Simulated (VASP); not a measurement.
# Al15CdN16 (a cell with a defect) in VASP: a series of runs

Al15CdN16 (a cell with a defect) is run at these levels: PBE; tasks: single point, relaxation of the atoms.

All numbers are computed with VASP 6.6.1; they aren't measurements. Logs are shortened: lines on timing, memory, paths and dates and some standing lists are left out, and cuts for length are marked.

## (1) The cell of the first run

The cell holds a defect, 32 atoms: a = 6.260 Å, b = 6.260 Å, c = 10.035 Å, α = 90.00°, β = 90.00°, γ = 120.00°.

## (2) Single point, PBE

The input, INCAR:

```
SYSTEM = Al15CdN16
  ALGO = Normal
  EDIFF = 1E-7
  ENCUT = 520
  GGA = PE
  ISIF = 2
  ISMEAR = -1
  LASPH = .TRUE.
  LCHARG = .FALSE.
  LREAL = Auto
  LWAVE = .FALSE.
  NBANDS = 90
  NELECT = 138.0
  NELM = 80
  PREC = Accurate
  SIGMA = 0.01
```

The input, KPOINTS:

```
Automatic mesh
0
Gamma
  2 2 2
  0.5 0.5 0.5
```

The input, POSCAR:

```
Al15CdN16
1.0
    6.2595139128      0.0000000578      0.0000000000
   -3.1297570064      5.4208980350      0.0000000000
    0.0000000000      0.0000000000     10.0348065929
Al Cd N
15 1 16
Direct
    0.3339787934      0.1647951300      0.2486976802
    0.3345817141      0.1641294430      0.7536058309
    0.1661664254      0.3323771602      0.9959565325
    0.3350514456      0.6676790156      0.2478639575
    0.1716870898      0.8363676455      0.4970329030
    0.3343940109      0.6681573713      0.7543362310
    0.1648925711      0.8320892257      1.0010529810
    0.8310821110      0.1636992335      0.2478543119
    0.6625278575      0.3271075913      0.4970567204
    0.8306536843      0.1643907768      0.7542799632
    0.6665369163      0.3336087428      1.0010020641
    0.8335451384      0.6651356032      0.2510188484
    0.6653173071      0.8335387248      0.4979032964
    0.8334448658      0.6653083536      0.7476561319
    0.6668519803      0.8316903797      1.0005030882
    0.1611884074      0.3376687462      0.5059578161
    0.3441806863      0.1547498769      0.4319085391
    0.1676659762      0.3308732567      0.1865260757
    0.3342209307      0.1643858793      0.9428354441
    0.1676509851      0.3311795979      0.7215041967
    0.3521155838      0.7026261836      0.4305556401
    0.1644708610      0.8293108817      0.1874261380
    0.3341109423      0.6720784905      0.9434458225
    0.1688656195      0.8315974495      0.6897521141
    0.7962822025      0.1466990868      0.4305299479
    0.6693578481      0.3341977782      0.1873443127
    0.8264314504      0.1643759166      0.9433178738
    0.6671281944      0.3297246969      0.6897270907
    0.8326415854      0.6661179321      0.4405050577
    0.6697924460      0.8288444604      0.1867232136
    0.8318406481      0.6666600163      0.9375096082
    0.6671050938      0.8313848003      0.6911009359
```

Potentials or basis: VASP PAW PBE potentials, release 64 (Al, Cd, N).

Command:

```console
> cat potpaw_PBE.64/Al/POTCAR potpaw_PBE.64/Cd/POTCAR potpaw_PBE.64/N/POTCAR > POTCAR
> mpirun -np 1 vasp_std > vasp.out
```

OUTCAR:

```text
SYSTEM = Al15CdN16
   EDIFF = 1E-7
   ENCUT = 520
   GGA = PE
   ISIF = 2
   ISMEAR = -1
   LASPH = .TRUE.
   LREAL = Auto
   NELECT = 138.0
   NELM = 80
   PREC = Accurate

 ion  position               nearest neighbor table
   1  0.334  0.165  0.249-  17 1.84  18 1.91  26 1.92  22 1.92   5 3.06   9 3.06  11 3.07   7 3.07
                             8 3.12   4 3.12   3 3.12  12 3.13  12 3.13   4 3.14   8 3.14  16 3.19
   2  0.335  0.164  0.754-  20 1.84  19 1.90  24 1.91  28 1.91   3 3.04  11 3.07   7 3.07   6 3.10
                            10 3.10  16 3.12   5 3.13   9 3.13  14 3.13  14 3.13  10 3.16   6 3.16
   3  0.166  0.332  0.996-  19 1.90  18 1.91  23 1.92  27 1.92  10 3.03   6 3.03   2 3.04   8 3.11
                             4 3.11   1 3.12   7 3.13  11 3.13  15 3.13  15 3.13  11 3.13   7 3.13
   4  0.335  0.668  0.248-  21 1.84  22 1.90  30 1.92  18 1.93  15 3.07   7 3.07   5 3.08  13 3.08
                             8 3.10   3 3.11   1 3.12  12 3.13  12 3.13   1 3.14  16 3.15   8 3.15
   5  0.172  0.836  0.497-  21 1.83  17 1.85  29 1.92  24 1.93   1 3.06   9 3.07  12 3.07   4 3.08
                            16 3.09  13 3.10  14 3.11   2 3.13   6 3.14  13 3.16  16 3.17   9 3.19
   6  0.334  0.668  0.754-  20 1.86  24 1.90  23 1.90  32 1.91   3 3.03  15 3.06   7 3.07  16 3.07
                             2 3.10  10 3.11  14 3.13  14 3.13  13 3.14   5 3.14  10 3.15   2 3.16
   7  0.165  0.832  0.001-  22 1.87  23 1.88  19 1.89  31 1.91   6 3.07   2 3.07   4 3.07   1 3.07
                            12 3.09  14 3.11  15 3.12  11 3.12   3 3.13   3 3.13  11 3.14  15 3.14
   8  0.831  0.164  0.248-  25 1.84  26 1.90  30 1.92  18 1.93  15 3.07  11 3.07   9 3.08  13 3.08
                             4 3.10   3 3.11   1 3.12  12 3.13  12 3.13   1 3.14  16 3.15   4 3.15
   9  0.663  0.327  0.497-  25 1.84  17 1.85  29 1.92  28 1.93   1 3.06   5 3.07  12 3.07   8 3.08
[... 17 lines left out ...]
  19  0.334  0.164  0.943-  11 1.89   7 1.89   3 1.90   2 1.90
  20  0.168  0.331  0.722-   2 1.84   6 1.86  10 1.86  16 2.16
  21  0.352  0.703  0.431-  13 1.83   5 1.83   4 1.84  16 2.12
  22  0.164  0.829  0.187-   7 1.87   4 1.90  12 1.90   1 1.92
[... 8 lines left out ...]
  31  0.832  0.667  0.938-  15 1.90  14 1.91  11 1.91   7 1.91
  32  0.667  0.831  0.691-  14 1.89   6 1.91  10 1.91  13 1.94

  LATTYP: Found a hexagonal cell.
 ALAT       =     6.2595139128
 C/A-ratio  =     1.6031287306

  Lattice vectors:

 A1 = (   6.2595139128,   0.0000000578,   0.0000000000)
 A2 = (  -3.1297570064,   5.4208980350,   0.0000000000)
 A3 = (   0.0000000000,   0.0000000000,  10.0348065929)

Analysis of symmetry for initial positions (statically):
=====================================================================
 Subroutine PRICEL returns:
 Original cell was already a primitive cell.

 Routine SETGRP: Setting up the symmetry group for a
 hexagonal supercell.

 Subroutine GETGRP returns: Found  1 space group operations
 (whereof  1 operations were pure point group operations)
 out of a pool of 24 trial point group operations.

The static configuration has the point symmetry C_1 .

Analysis of symmetry for dynamics (positions and initial velocities):
=====================================================================
 Subroutine PRICEL returns:
 Original cell was already a primitive cell.

 Routine SETGRP: Setting up the symmetry group for a
 hexagonal supercell.

 Subroutine GETGRP returns: Found  1 space group operations
 (whereof  1 operations were pure point group operations)
 out of a pool of 24 trial point group operations.

The dynamic configuration has the point symmetry C_1 .

 Subroutine INISYM returns: Found  1 space group operations
 (whereof  1 operations are pure point group operations),
 and found     1 'primitive' translations

----------------------------------------------------------------------------------------

                                     Primitive cell

  volume of cell :     340.5029

  direct lattice vectors                    reciprocal lattice vectors
     6.259513913  0.000000058  0.000000000     0.159756813  0.092235641  0.000000000
    -3.129757006  5.420898035  0.000000000    -0.000000002  0.184471279  0.000000000
     0.000000000  0.000000000 10.034806593     0.000000000  0.000000000  0.099653141

  length of vectors
     6.259513913  6.259513913 10.034806593     0.184471279  0.184471279  0.099653141

  position of ions in fractional coordinates (direct lattice)
     0.333978793  0.164795130  0.248697680
     0.334581714  0.164129443  0.753605831
     0.166166425  0.332377160  0.995956533
     0.335051446  0.667679016  0.247863958
     0.171687090  0.836367645  0.497032903
     0.334394011  0.668157371  0.754336231
[... 24 lines left out ...]
     0.831840648  0.666660016  0.937509608
[... 50 lines left out ...]
     0.000000000  0.000000000  0.049826571     0.000000000  0.000000000  0.500000000

  Length of vectors
     0.092235640  0.092235640  0.049826571

  Shift w.r.t. Gamma in fractional coordinates (k-lattice)
     0.500000000  0.500000000  0.500000000

 Subroutine IBZKPT returns following result:
 ===========================================

 Found     12 irreducible k-points:

 Following reciprocal coordinates:
            Coordinates               Weight
  0.250000  0.250000  0.250000      2.000000
 -0.250000  0.500000  0.250000      2.000000
  0.500000  0.250000  0.250000      2.000000
 -0.250000 -0.250000  0.250000      2.000000
  0.250000  0.500000  0.250000      2.000000
  0.500000 -0.250000  0.250000      2.000000
 -0.250000  0.250000  0.250000      2.000000
 -0.250000  0.000000  0.250000      2.000000
  0.000000 -0.250000  0.250000      2.000000
  0.250000 -0.250000  0.250000      2.000000
  0.250000  0.000000  0.250000      2.000000
  0.000000  0.250000  0.250000      2.000000
   k-points           NKPTS =     12   k-points in BZ     NKDIM =     12   number of bands    NBANDS=     90
   number of dos      NEDOS =    301   number of ions     NIONS =     32
   total plane-waves  NPLWV = 184320
   dimension x,y,z NGX =    48 NGY =   48 NGZ =   80
   dimension x,y,z NGXF=    96 NGYF=   96 NGZF=  160
   ions per type =              15   1  16
   NGX,Y,Z   is equivalent  to a cutoff of  12.75, 12.75, 13.25 a.u.
   NGXF,Y,Z  is equivalent  to a cutoff of  25.50, 25.50, 26.51 a.u.
 SYSTEM =  Al15CdN16
   PREC   = accura    normal or accurate (medium, high low for compatibility)
   ISTART =      0    job   : 0-new  1-cont  2-samecut
   ICHARG =      2    charge: 1-file 2-atom 10-const
   ISPIN  =      1    spin polarized calculation?
   LNONCOLLINEAR =      F non collinear calculations
   LSORBIT =      F    spin-orbit coupling
   LASPH  =      T    aspherical Exc in radial PAW
   ENCUT  =  520.0 eV  38.22 Ry    6.18 a.u.  11.64 11.64 18.66*2*pi/ulx,y,z
   NELM   =     80;   NELMIN=  2; NELMDL= -5     # of ELM steps
   EDIFF  = 0.1E-06   stopping-criterion for ELM
   LREAL  =      T    real-space projection
   EDIFFG = 0.1E-05   stopping-criterion for IOM
   NSW    =      0    number of steps for IOM
   IBRION =     -1    ionic relax: 0-MD 1-quasi-New 2-CG
   NFREE  =      0    steps in history (QN), initial steepest desc. (CG)
   ISIF   =      2    stress and relaxation
   ISYM   =      2    0-nonsym 1-usesym 2-fastsym
   POTIM  = 0.5000    time-step for ionic-motion
   TEBEG  =    0.0;   TEEND  =   0.0 temperature during run
   PSTRESS=    0.0 pullay stress
   NELECT =     138.0000    total number of electrons
   NUPDOWN=      -1.0000    fix difference up-down
   EMIN   =  10.00;   EMAX   =-10.00  energy-range for DOS
   EFERMI =   0.00;   METHOD = LEGACY
   ISMEAR =    -1;   SIGMA  =   0.01  broadening in eV -4-tet -1-fermi 0-gaus
   EFERMI_NEDOS =   21; number of points for ismear=-14 and -15
   IALGO  =     38    algorithm
   IMIX   =      4    mixing-type and parameters
     AMIX     =   0.40;   BMIX     =  1.00
     AMIX_MAG =   1.60;   BMIX_MAG =  1.00
  volume/ion in A,a.u.               =      10.64        71.81
  Fermi-wavevector in a.u.,A,eV,Ry     =   1.211512  2.289425 19.970092  1.467760
  Thomas-Fermi vector in A             =   2.347025
   LORBIT       =      0    0 simple, 1 ext, 2 COOP (PROOUT), +10 PAW based schemes
   GGA     = PE    functional components
   LHFCALC =     F    Hartree Fock is set to
   AEXX    =    0.0000 exact exchange contribution
   IVDW    =     0    specifies the selected vdW correction
   LEPSILON=     F    determine dielectric tensor
   LRPA    =     F    only Hartree local field effects (RPA)
 non-spin polarized calculation
  energy-cutoff  :      520.00
  volume of cell :      340.50
 maximum number of plane-waves:      9165
 NGX is ok and might be reduce to    48
   NGX = 23   NGY = 23   NGZ = 37

 number of electron     138.0000006 magnetization

 Free energy of the ion-electron system (eV)
  ---------------------------------------------------
  ext. energy  EPLUGINS =         0.00000000
  ---------------------------------------------------
  free energy    TOTEN  =      -222.53873064 eV

  energy without entropy =     -222.53873064  energy(sigma->0) =     -222.53873064

 E-fermi :   7.0738     XC(G=0): -10.9911

 val. band max:        6.7811043978   @ k =   0.2500  -0.2500   0.2500
 cond. band min:      10.6946691070   @ k =   0.2500  -0.2500   0.2500
 fundamental gap:      3.9135647092
 Fermi energy:         7.0738001196

 k-point     1 :       0.2500    0.2500    0.2500
  band No.  band energies     occupation
      1      -8.7894      2.00000
      2      -8.2917      2.00000
      3      -8.1773      2.00000
      4      -8.1270      2.00000
      5      -7.7724      2.00000
      6      -7.6675      2.00000
[... 997 lines left out ...]
     80      12.2567      0.00000
     81      12.3392      0.00000
 [bands above 81 left out]

------------------------ aborting loop because EDIFF is reached ----------------------------------------

  FORCE on cell =-STRESS in cart. coord.  units (eV):
  Direction    XX          YY          ZZ          XY          YZ          ZX
  --------------------------------------------------------------------------------------
  -------------------------------------------------------------------------------------
  Total       22.6393583     21.0430971     25.3209199     -1.3470864     -0.1495658      0.2294792
  in kB      106.5255631     99.0146338    119.1431847     -6.3384806     -0.7037557      1.0797747
  external PRESSURE =     108.2277939 kB  Pullay stress =       0.0000000 kB

 VOLUME and BASIS-vectors are now :
 -----------------------------------------------------------------------------
  energy-cutoff  :      520.00
  volume of cell :      340.50
      direct lattice vectors                 reciprocal lattice vectors
     6.259513913  0.000000058  0.000000000     0.159756813  0.092235641  0.000000000
    -3.129757006  5.420898035  0.000000000    -0.000000002  0.184471279  0.000000000
     0.000000000  0.000000000 10.034806593     0.000000000  0.000000000  0.099653141

 POSITION                                       TOTAL-FORCE (eV/Angst)
 -----------------------------------------------------------------------------------
      1.57478      0.89334      2.49563         0.114300     -0.069640     -0.094037
      1.58063      0.88973      7.56229         0.133085     -0.077183     -0.085711
     -0.00014      1.80178      9.99423        -0.116004      0.065241     -0.109497
      0.00759      3.61942      2.48727         0.109199     -0.036034     -0.092670
     -1.54295      4.53386      4.98763        -0.090534      0.132671     -0.113835
      0.00197      3.62201      7.56962         0.106200     -0.090242     -0.077595
[... 24 lines left out ...]
      3.12043      3.61390      9.40773         0.173262     -0.094974      0.056877
      1.57372      4.50685      6.93506        -0.156811      0.107679     -0.039856
 -----------------------------------------------------------------------------------
    total drift:                                0.003638     -0.011932     -0.005517

  FREE ENERGIE OF THE ION-ELECTRON SYSTEM (eV)
  ---------------------------------------------------
  free  energy   TOTEN  =      -222.5387306389 eV

  energy  without entropy=     -222.5387306389  energy(sigma->0) =     -222.53873064
```

Run time: 26 min. Hardware: 1 thread of Intel Xeon 8259CL, shared host; peak memory 0.56 GiB.

What came out:

```
Free energy   : -222.5387 eV
Largest force : 0.466 eV/Å
```

Forces on the atoms (eV/Å):
```
Al   0.114 -0.070 -0.094
Al   0.133 -0.077 -0.086
Al  -0.116  0.065 -0.109
Al   0.109 -0.036 -0.093
Al  -0.091  0.133 -0.114
Al   0.106 -0.090 -0.078
Al  -0.101  0.078 -0.100
Al   0.081 -0.082 -0.095
Al  -0.163  0.012 -0.117
Al   0.130 -0.066 -0.082
Al  -0.125  0.053 -0.101
Al   0.096 -0.057 -0.128
Al  -0.095  0.046 -0.035
Al   0.126 -0.083 -0.093
Al  -0.117  0.068 -0.085
Cd   0.059 -0.030  0.102
N    0.387 -0.227  0.018
N   -0.184  0.116  0.101
N    0.184 -0.108  0.143
N   -0.217  0.122  0.394
N   -0.083 -0.073 -0.070
N   -0.182  0.102  0.089
N    0.183 -0.112  0.060
N   -0.159  0.092  0.101
N    0.016  0.110 -0.065
N   -0.173  0.108  0.099
N    0.196 -0.099  0.075
N   -0.164  0.105  0.105
N    0.168 -0.094  0.159
N   -0.135  0.082  0.082
N    0.173 -0.095  0.057
N   -0.157  0.108 -0.040
```

Levels at points of the mesh, in eV from the Fermi level:
| k point | band 66 | band 67 | band 68 | band 69 | band 70 | band 71 | band 72 | band 73 |
| --- | --- | --- | --- | --- | --- | --- | --- | --- |
| (0.25, 0.25, 0.25) | -1.83 | -1.46 | -0.94 | -0.64 | 4.19 | 4.50 | 4.73 | 4.82 |

Caveat: the k points lie up to 0.58 Å⁻¹ apart; the cell carries a net charge on a neutralising background, which shifts energy and pressure; the cell is charged against a uniform background, so pressure and absolute levels hang on convention.

[end of part 1 of 3]
